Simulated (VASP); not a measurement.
Here is a VASP 6.6.1 calculation.

File INCAR:

```
PREC = Accurate
ENCUT = 520
EDIFF = 1E-7
ISMEAR = -1
SIGMA = 0.05
LREAL = False
LASPH = True
NELM = 150
ALGO = Normal
ISIF = 2
LWAVE = False
LCHARG = False
ISPIN = 2
MAGMOM = 0 6
LORBIT = 11
LMAXMIX = 6
GGA = PE
NBANDS = 26
```

Contents of KPOINTS:

```
regular mesh
0
Gamma
  8 8 8
```

The input POSCAR:

```
TbAu
1.0
    3.5760000000      0.0000000000      0.0000000000
    0.0000000000      3.5760000000      0.0000000000
    0.0000000000      0.0000000000      3.5760000000
Au Tb
1 1
Direct
    0.0027970000      0.0034520000     -0.0050920000
    0.4982230000      0.5030830000      0.4995190000
```

Potentials or basis: VASP PAW PBE potentials, release 64 (Au, Tb).

Launch:

```bash
$ cat potpaw_PBE.64/Au/POTCAR potpaw_PBE.64/Tb/POTCAR > POTCAR
$ mpirun -np 1 vasp_std > vasp.out
```

Q: Predict the site moments.

A: Au -0.01; Tb +5.65 μB.

Q: Estimate the net moment.

A: 5.81 μB per cell.

Q: Estimate the pressure.

A: 4.1 GPa.

Q: What does it give for the largest force?

A: 0.069 eV/Å.

Forces in eV/Å, atoms in the order of the input:
```
Au  -0.049 -0.004  0.049
Tb   0.049  0.004 -0.049
```

Caveat: the magnetic or orbital state may not be the lowest; without U or exact exchange the f levels are misplaced, which can shift volumes. Spin-orbit coupling is left out, which matters for the levels of Au, Tb.

The PBE single point behind this (2 atoms in its input) took 15 min on one MPI rank of Intel Xeon 6975P-C (Granite Rapids). The host was shared with other jobs.
